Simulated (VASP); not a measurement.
# TiO₂: convergence, change of the density on joining parts

TiO₂, R-3m (no. 166), 3 atoms in the cell. LDA, change of the density when parts are joined; PAW potentials Ti_sv, O (LDA set). VASP 6.6.1.

Wanted: electrons moved within 0.01 per cell; change half way within 0.002 e/Å³.

Parts: the Ti atoms and the rest.

The series start from Cutoff ENCUT (eV): 500; k mesh: 8 × 8 × 8; PREC: Accurate. Each series keeps the choices made before it, and each single choice may use up half of a tolerance. Times cover all steps of a run.

## Cutoff ENCUT (eV)

| Cutoff ENCUT (eV) | Electrons moved (per cell) | Change half way, largest deviation (e/Å³) | Time (s) |
|---|---|---|---|
| 300 | 0.856 | 0.0056 | 78 |
| 400 | 0.852 | 0.0008 | 103 |
| 500 | 0.850 | 0.0011 | 197 |
| 700 (reference) | 0.851 | 0.0000 | 289 |

Chosen: 700; the next looser run is off by more than half of the tolerance, so convergence isn't shown beyond this value.

## k mesh

| k mesh | Electrons moved (per cell) | Change half way, largest deviation (e/Å³) | Time (s) |
|---|---|---|---|
| 4 × 4 × 4 | 0.857 | 0.0094 | 97 |
| 6 × 6 × 6 | 0.857 | 0.0024 | 207 |
| 8 × 8 × 8 | 0.851 | 0.0026 | 289 |
| 11 × 11 × 11 (reference) | 0.851 | 0.0000 | 668 |

Chosen: 11 × 11 × 11; the next looser run is off by more than half of the tolerance, so convergence isn't shown beyond this value.

## PREC

| PREC | Electrons moved (per cell) | Change half way, largest deviation (e/Å³) | Time (s) |
|---|---|---|---|
| Accurate | 0.851 | 0.0000 | 668 |
| Normal | 0.851 | 0.0000 | 257 |
| Single | 0.851 | 0.0000 | 824 |

Chosen: Normal, the fastest of those that stay within half of the tolerance.

## All choices together

| Input | Electrons moved (per cell) | Change half way, largest deviation (e/Å³) | Time (s) |
|---|---|---|---|
| program defaults but ENCUT = 400, k points 0.5 per Å apart (naive) | 0.860 | 0.0021 | 16 |
| chosen settings | 0.851 | 0.0000 | 257 |
| reference settings throughout | 0.851 | 0.0000 | 668 |

The chosen settings stay within the tolerance of the reference run, but the reference itself isn't shown to be converged in: Cutoff ENCUT (eV), k mesh.

Values of the reference run: Change half way: 0.08506, -0.0485, -0.0485 e/Å³.

## The input

INCAR.step1:
```
PREC     = Normal         # precision mode
ENCUT    = 700            # plane-wave cutoff, eV
EDIFF    = 1E-6           # SCF threshold, eV
ISMEAR   = 0              # smearing method
SIGMA    = 0.02           # smearing width, eV
LASPH    = T              # aspherical terms in the spheres
LREAL    = F              # projectors in reciprocal space
ALGO     = Normal         # electronic algorithm
NELM     = 120            # most SCF steps
LWAVE    = F              # write WAVECAR
LCHARG   = T              # write CHGCAR
NBANDS   = 19             # bands
KPAR     = 4            
GGA      = CA             # functional
LMAXMIX  = 4              # l up to which the mixer works
```

INCAR.step2, as INCAR.step1 but for:
```
- SIGMA = 0.02
- NBANDS = 19
+ SIGMA = 0.05
```

KPOINTS:
```
Automatic mesh
0
Gamma
  11 11 11
  0 0 0
```

POSCAR.step1:
```
TiO2
1.0
    1.4973312015      0.8644845722      6.9815443949
   -1.4973312015      0.8644845722      6.9815443949
    0.0000000000     -1.7289691445      6.9815443949
Ti O
1 2
Direct
    0.0000000000      0.0000000000      0.0000000000
    0.3795330000      0.3795330000      0.3795330000
    0.6204670000      0.6204670000      0.6204670000
```

POSCAR.step2:
```
Ti
1.0
    1.4973312015      0.8644845722      6.9815443949
   -1.4973312015      0.8644845722      6.9815443949
    0.0000000000     -1.7289691445      6.9815443949
Ti
1
Direct
    0.0000000000      0.0000000000      0.0000000000
```

POSCAR.step3:
```
O
1.0
    1.4973312015      0.8644845722      6.9815443949
   -1.4973312015      0.8644845722      6.9815443949
    0.0000000000     -1.7289691445      6.9815443949
O
2
Direct
    0.3795330000      0.3795330000      0.3795330000
    0.6204670000      0.6204670000      0.6204670000
```

Commands (each step's output is kept before the next begins):
```
cat potpaw_LDA.64/Ti_sv/POTCAR potpaw_LDA.64/O/POTCAR > POTCAR
cp INCAR.step1 INCAR
cp POSCAR.step1 POSCAR
mpirun -np 4 vasp_std > vasp.out
cat potpaw_LDA.64/Ti_sv/POTCAR > POTCAR
rm WAVECAR CHGCAR CHG
cp INCAR.step2 INCAR
cp POSCAR.step2 POSCAR
mpirun -np 4 vasp_std > vasp.out
cat potpaw_LDA.64/O/POTCAR > POTCAR
rm WAVECAR CHGCAR CHG
cp POSCAR.step3 POSCAR
mpirun -np 4 vasp_std > vasp.out
```

Limits: the parts are computed at the places that they have in the crystal, without relaxing.

The chosen input took VASP 6.6.1 257 s on 4 cores (Intel Xeon Platinum 8259CL @ 2.50GHz (Skylake/Cascade Lake)), a shared host.

## An input that fails: ENCUT = 300 for the parts alone (steps 2 and 3), whose density grids then differ from the whole's

It ends without the result that was asked for.

Changes against the starting input:
```
(steps 2 and 3)
- ENCUT = 500
+ ENCUT = 300
```
